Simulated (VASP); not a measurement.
# NbRu (Pm-3m) in VASP: further runs

NbRu is run at these levels: PBEsol; tasks: single point.

All numbers are computed with VASP 6.6.1; they aren't measurements. Logs are shortened: lines on timing, memory, paths and dates and some standing lists are left out, and cuts for length are marked.

## (1) The cell of the first run

It takes space group Pm-3m (No. 221, cubic). The conventional cell has a = 3.074 Å, b = 3.074 Å, c = 3.074 Å, α = 90.00°, β = 90.00°, γ = 90.00°. Nb (site symmetry m-3m) has 8 Ru at 2.66 Å and 6 Nb at 3.07 Å within 3.5 Å. Ru (site symmetry m-3m) has 8 Nb at 2.66 Å and 6 Ru at 3.07 Å within 3.5 Å.

## (2) Single point, PBEsol

INCAR reads:

```
SYSTEM = NbRu
  PREC = Accurate
  ENCUT = 500
  EDIFF = 1E-6
  ISMEAR = -1
  SIGMA = 0.1
  LREAL = .FALSE.
  LASPH = .TRUE.
  NELM = 120
  ALGO = Normal
  ISIF = 2
  LWAVE = .FALSE.
  LCHARG = .FALSE.
  GGA = PS
  NBANDS = 20
  GGA_COMPAT = .FALSE.
```

KPOINTS reads:

```
Automatic mesh
0
G
  9 9 9
  0 0 0
```

POSCAR reads:

```
NbRu
1.0
    3.0741182006      0.0000000000      0.0000000000
    0.0000000000      3.0741182006      0.0000000000
    0.0000000000      0.0000000000      3.0741182006
Nb Ru
1 1
Direct
    0.0000000000      0.0000000000      0.0000000000
    0.5000000000      0.5000000000      0.5000000000
```

Potentials or basis: VASP PAW PBE potentials, release 64 (Nb_sv, Ru_pv).

Run with:

```
$ cat potpaw_PBE.64/Nb_sv/POTCAR potpaw_PBE.64/Ru_pv/POTCAR > POTCAR
$ mpirun -np 1 vasp_std > vasp.out
```

OUTCAR:

```text
SYSTEM = NbRu
   PREC = Accurate
   ENCUT = 500
   EDIFF = 1E-6
   ISMEAR = -1
   LREAL = .FALSE.
   LASPH = .TRUE.
   NELM = 120
   ISIF = 2
   GGA = PS

 ion  position               nearest neighbor table
   1  0.000  0.000  0.000-   2 2.66   2 2.66   2 2.66   2 2.66   2 2.66   2 2.66   2 2.66   2 2.66

   2  0.500  0.500  0.500-   1 2.66   1 2.66   1 2.66   1 2.66   1 2.66   1 2.66   1 2.66   1 2.66

  LATTYP: Found a simple cubic cell.
 ALAT       =     3.0741182006

  Lattice vectors:

 A1 = (   3.0741182006,   0.0000000000,   0.0000000000)
 A2 = (   0.0000000000,   3.0741182006,   0.0000000000)
 A3 = (   0.0000000000,   0.0000000000,   3.0741182006)

Analysis of symmetry for initial positions (statically):
=====================================================================
 Subroutine PRICEL returns:
 Original cell was already a primitive cell.

 Routine SETGRP: Setting up the symmetry group for a
 simple cubic supercell.

 Subroutine GETGRP returns: Found 48 space group operations
 (whereof 48 operations were pure point group operations)
 out of a pool of 48 trial point group operations.

The static configuration has the point symmetry O_h .

Analysis of symmetry for dynamics (positions and initial velocities):
=====================================================================
 Subroutine PRICEL returns:
 Original cell was already a primitive cell.

 Routine SETGRP: Setting up the symmetry group for a
 simple cubic supercell.

 Subroutine GETGRP returns: Found 48 space group operations
 (whereof 48 operations were pure point group operations)
 out of a pool of 48 trial point group operations.

The dynamic configuration has the point symmetry O_h .

 Subroutine INISYM returns: Found 48 space group operations
 (whereof 48 operations are pure point group operations),
 and found     1 'primitive' translations

----------------------------------------------------------------------------------------

                                     Primitive cell

  volume of cell :      29.0510

  direct lattice vectors                    reciprocal lattice vectors
     3.074118201  0.000000000  0.000000000     0.325296535  0.000000000  0.000000000
     0.000000000  3.074118201  0.000000000     0.000000000  0.325296535  0.000000000
     0.000000000  0.000000000  3.074118201     0.000000000  0.000000000  0.325296535

  length of vectors
     3.074118201  3.074118201  3.074118201     0.325296535  0.325296535  0.325296535

  position of ions in fractional coordinates (direct lattice)
     0.000000000  0.000000000  0.000000000
     0.500000000  0.500000000  0.500000000

  ion indices of the primitive-cell ions
   primitive index   ion index
                 1           1
                 2           2

----------------------------------------------------------------------------------------

 KPOINTS: Automatic mesh

Automatic generation of k-mesh.
 Grid dimensions read from file:
 generate k-points for:    9    9    9

 Generating k-lattice:

  Cartesian coordinates                     Fractional coordinates (reciprocal lattice)
     0.036144059  0.000000000  0.000000000     0.111111111  0.000000000  0.000000000
     0.000000000  0.036144059  0.000000000     0.000000000  0.111111111  0.000000000
     0.000000000  0.000000000  0.036144059     0.000000000  0.000000000  0.111111111

  Length of vectors
     0.036144059  0.036144059  0.036144059

  Shift w.r.t. Gamma in fractional coordinates (k-lattice)
     0.000000000  0.000000000  0.000000000

 Subroutine IBZKPT returns following result:
 ===========================================

 Found     35 irreducible k-points:

 Following reciprocal coordinates:
            Coordinates               Weight
  0.000000  0.000000  0.000000      1.000000
  0.111111  0.000000  0.000000      6.000000
  0.222222  0.000000  0.000000      6.000000
  0.333333  0.000000  0.000000      6.000000
  0.444444  0.000000  0.000000      6.000000
  0.111111  0.111111  0.000000     12.000000
[... 16 lines left out ...]
  0.333333  0.333333  0.111111     24.000000
  0.444444  0.333333  0.111111     48.000000
 [... further k-points ...]
   k-points           NKPTS =     35   k-points in BZ     NKDIM =     35   number of bands    NBANDS=     20
   number of dos      NEDOS =    301   number of ions     NIONS =      2
   total plane-waves  NPLWV =  13824
   dimension x,y,z NGX =    24 NGY =   24 NGZ =   24
   dimension x,y,z NGXF=    48 NGYF=   48 NGZF=   48
   ions per type =               1   1
   NGX,Y,Z   is equivalent  to a cutoff of  12.98, 12.98, 12.98 a.u.
   NGXF,Y,Z  is equivalent  to a cutoff of  25.96, 25.96, 25.96 a.u.
 SYSTEM =  NbRu
   PREC   = accura    normal or accurate (medium, high low for compatibility)
   ISTART =      0    job   : 0-new  1-cont  2-samecut
   ICHARG =      2    charge: 1-file 2-atom 10-const
   ISPIN  =      1    spin polarized calculation?
   LNONCOLLINEAR =      F non collinear calculations
   LSORBIT =      F    spin-orbit coupling
   LASPH  =      T    aspherical Exc in radial PAW
   ENCUT  =  500.0 eV  36.75 Ry    6.06 a.u.   5.60  5.60  5.60*2*pi/ulx,y,z
   NELM   =    120;   NELMIN=  2; NELMDL= -5     # of ELM steps
   EDIFF  = 0.1E-05   stopping-criterion for ELM
   LREAL  =      F    real-space projection
   EDIFFG = 0.1E-04   stopping-criterion for IOM
   NSW    =      0    number of steps for IOM
   IBRION =     -1    ionic relax: 0-MD 1-quasi-New 2-CG
   NFREE  =      0    steps in history (QN), initial steepest desc. (CG)
   ISIF   =      2    stress and relaxation
   ISYM   =      2    0-nonsym 1-usesym 2-fastsym
   POTIM  = 0.5000    time-step for ionic-motion
   TEBEG  =    0.0;   TEEND  =   0.0 temperature during run
   PSTRESS=    0.0 pullay stress
   NELECT =      27.0000    total number of electrons
   NUPDOWN=      -1.0000    fix difference up-down
   EMIN   =  10.00;   EMAX   =-10.00  energy-range for DOS
   EFERMI =   0.00;   METHOD = LEGACY
   ISMEAR =    -1;   SIGMA  =   0.10  broadening in eV -4-tet -1-fermi 0-gaus
   EFERMI_NEDOS =   21; number of points for ismear=-14 and -15
   IALGO  =     38    algorithm
   IMIX   =      4    mixing-type and parameters
     AMIX     =   0.40;   BMIX     =  1.00
     AMIX_MAG =   1.60;   BMIX_MAG =  1.00
  volume/ion in A,a.u.               =      14.53        98.02
  Fermi-wavevector in a.u.,A,eV,Ry     =   1.597627  3.019078 34.727695  2.552414
  Thomas-Fermi vector in A             =   2.695204
   LORBIT       =      0    0 simple, 1 ext, 2 COOP (PROOUT), +10 PAW based schemes
   GGA     = PS    functional components
   LHFCALC =     F    Hartree Fock is set to
   AEXX    =    0.0000 exact exchange contribution
   IVDW    =     0    specifies the selected vdW correction
   LEPSILON=     F    determine dielectric tensor
   LRPA    =     F    only Hartree local field effects (RPA)
 non-spin polarized calculation
  energy-cutoff  :      500.00
  volume of cell :       29.05
 maximum number of plane-waves:       748
 NGX is ok and might be reduce to    24
   NGX = 11   NGY = 11   NGZ = 11

 number of electron      27.0000006 magnetization

 Free energy of the ion-electron system (eV)
  ---------------------------------------------------
  ext. energy  EPLUGINS =         0.00000000
  ---------------------------------------------------
  free energy    TOTEN  =       -21.36803166 eV

  energy without entropy =      -21.27971251  energy(sigma->0) =      -21.32387209

 E-fermi :  13.9464     XC(G=0): -13.8338

 val. band max:       13.9352995947   @ k =   0.4444   0.4444   0.3333
 cond. band min:      13.9735562921   @ k =   0.4444   0.1111   0.1111
 fundamental gap:      0.0382566974
 Fermi energy:        13.9464012805

 k-point     1 :       0.0000    0.0000    0.0000
  band No.  band energies     occupation
      1     -41.4174      2.00000
      2     -29.2615      2.00000
      3     -29.2615      2.00000
      4     -29.2615      2.00000
      5     -17.2778      2.00000
      6     -17.2778      2.00000
[... 12 lines left out ...]
     19      22.9737      0.00000
     20      22.9737      0.00000

 k-point     2 :       0.1111    0.0000    0.0000
  band No.  band energies     occupation
      1     -41.4130      2.00000
      2     -29.2758      2.00000
      3     -29.2586      2.00000
      4     -29.2586      2.00000
      5     -17.3478      2.00000
      6     -17.2778      2.00000
[... 12 lines left out ...]
     19      22.2115      0.00000
     20      24.0607      0.00000

 k-point     3 :       0.2222    0.0000    0.0000
  band No.  band energies     occupation
      1     -41.4018      2.00000
      2     -29.3118      2.00000
      3     -29.2514      2.00000
      4     -29.2514      2.00000
      5     -17.5221      2.00000
      6     -17.2777      2.00000
[... 12 lines left out ...]
     19      20.6006      0.00000
     20      24.1548      0.00000

 k-point     4 :       0.3333    0.0000    0.0000
  band No.  band energies     occupation
      1     -41.3890      2.00000
      2     -29.3523      2.00000
      3     -29.2432      2.00000
      4     -29.2432      2.00000
      5     -17.7150      2.00000
      6     -17.2777      2.00000
[... 12 lines left out ...]
     19      19.2027      0.00000
     20      24.1548      0.00000

 k-point     5 :       0.4444    0.0000    0.0000
  band No.  band energies     occupation
      1     -41.3807      2.00000
      2     -29.3784      2.00000
      3     -29.2379      2.00000
      4     -29.2379      2.00000
      5     -17.8381      2.00000
      6     -17.2778      2.00000
[... 12 lines left out ...]
     19      18.7429      0.00000
     20      24.1545      0.00000
[... 353 lines left out ...]
      6     -17.4665      2.00000
[... 12 lines left out ...]
     19      21.2586      0.00000
     20      24.4429      0.00000

 k-point    22 :       0.4444    0.2222    0.1111
  band No.  band energies     occupation
      1     -41.3518      2.00000
      2     -29.3915      2.00000
      3     -29.3084      2.00000
      4     -29.2510      2.00000
      5     -17.7679      2.00000
      6     -17.4575      2.00000
[... 12 lines left out ...]
     19      19.5382      0.00000
     20      24.1527      0.00000

 k-point    23 :       0.3333    0.3333    0.1111
  band No.  band energies     occupation
      1     -41.3447      2.00000
      2     -29.3724      2.00000
      3     -29.3551      2.00000
      4     -29.2491      2.00000
      5     -17.6468      2.00000
      6     -17.6037      2.00000
[... 12 lines left out ...]
     19      21.1222      0.00000
     20      24.6693      0.00000

 k-point    24 :       0.4444    0.3333    0.1111
  band No.  band energies     occupation
      1     -41.3334      2.00000
      2     -29.3996      2.00000
      3     -29.3665      2.00000
      4     -29.2450      2.00000
      5     -17.7253      2.00000
      6     -17.6030      2.00000
[... 12 lines left out ...]
     19      19.8430      0.00000
     20      24.8374      0.00000

 [... further k-points ...]

------------------------ aborting loop because EDIFF is reached ----------------------------------------

  FORCE on cell =-STRESS in cart. coord.  units (eV):
  Direction    XX          YY          ZZ          XY          YZ          ZX
  --------------------------------------------------------------------------------------
  -------------------------------------------------------------------------------------
  Total        3.3190692      3.3190692      3.3190692      0.0000000      0.0000000     -0.0000000
  in kB      183.0480917    183.0480917    183.0480917      0.0000000      0.0000000     -0.0000000
  external PRESSURE =     183.0480917 kB  Pullay stress =       0.0000000 kB

 VOLUME and BASIS-vectors are now :
 -----------------------------------------------------------------------------
  energy-cutoff  :      500.00
  volume of cell :       29.05
      direct lattice vectors                 reciprocal lattice vectors
     3.074118201  0.000000000  0.000000000     0.325296535  0.000000000  0.000000000
     0.000000000  3.074118201  0.000000000     0.000000000  0.325296535  0.000000000
     0.000000000  0.000000000  3.074118201     0.000000000  0.000000000  0.325296535

 POSITION                                       TOTAL-FORCE (eV/Angst)
 -----------------------------------------------------------------------------------
      0.00000      0.00000      0.00000         0.000000      0.000000      0.000000
      1.53706      1.53706      1.53706         0.000000      0.000000      0.000000
 -----------------------------------------------------------------------------------
    total drift:                                0.000000      0.000000     -0.000000

  FREE ENERGIE OF THE ION-ELECTRON SYSTEM (eV)
  ---------------------------------------------------
  free  energy   TOTEN  =       -21.3680316632 eV

  energy  without entropy=      -21.2797125130  energy(sigma->0) =      -21.32387209
```

Run time: 35 s. Hardware: 1 thread of Intel Xeon 8259CL, shared host; peak memory 0.14 GiB.

Results:

* Free energy: -21.3680 eV
* Pressure: 18.3 GPa

Caveat: the PAW data sets were made with another functional, which shifts forces and pressure a little.

## (3) Single point, PBEsol

This run uses another cell than the first one, of 14.93 Å³/atom, 1.028 times its volume.

INCAR reads:

```
SYSTEM = NbRu
ALGO = Normal
EDIFF = 1E-6
ENCUT = 500
GGA = PS
GGA_COMPAT = .False.
ISIF = 2
ISMEAR = -1
LASPH = .True.
LCHARG = .False.
LREAL = .False.
LWAVE = .False.
NBANDS = 20
NELM = 120
PREC = Accurate
SIGMA = 0.1
```

KPOINTS reads:

```
k-points
0
Gamma
  9 9 9
  0 0 0
```

POSCAR reads:

```
NbRu
1.0
    3.1023226953      0.0000000000      0.0000000000
    0.0000000000      3.1023226953      0.0000000000
    0.0000000000      0.0000000000      3.1023226953
Nb Ru
1 1
Direct
    0.0000000000      0.0000000000      0.0000000000
    0.5000000000      0.5000000000      0.5000000000
```

Potentials or basis: VASP PAW PBE potentials, release 64 (Nb_sv, Ru_pv).

Run with:

```
$ cat potpaw_PBE.64/Nb_sv/POTCAR potpaw_PBE.64/Ru_pv/POTCAR > POTCAR
$ mpirun -np 1 vasp_std > vasp.out
```

It took 41 s on 1 thread of Intel Xeon 8259CL, shared host; peak memory 0.15 GiB.

Results (log left out):

```yaml
Free_energy: -21.4393 eV
Pressure: 9.7 GPa
```

Levels at points of the mesh, in eV from the Fermi level:
| k point | band 10 | band 11 | band 12 | band 13 | band 14 | band 15 | band 16 | band 17 |
| --- | --- | --- | --- | --- | --- | --- | --- | --- |
| (0.00, 0.00, 0.00) | -6.27 | -2.48 | -2.48 | -2.48 | 0.92 | 0.92 | 3.79 | 3.79 |

Caveat: the PAW data sets were made with another functional, which shifts forces and pressure a little.
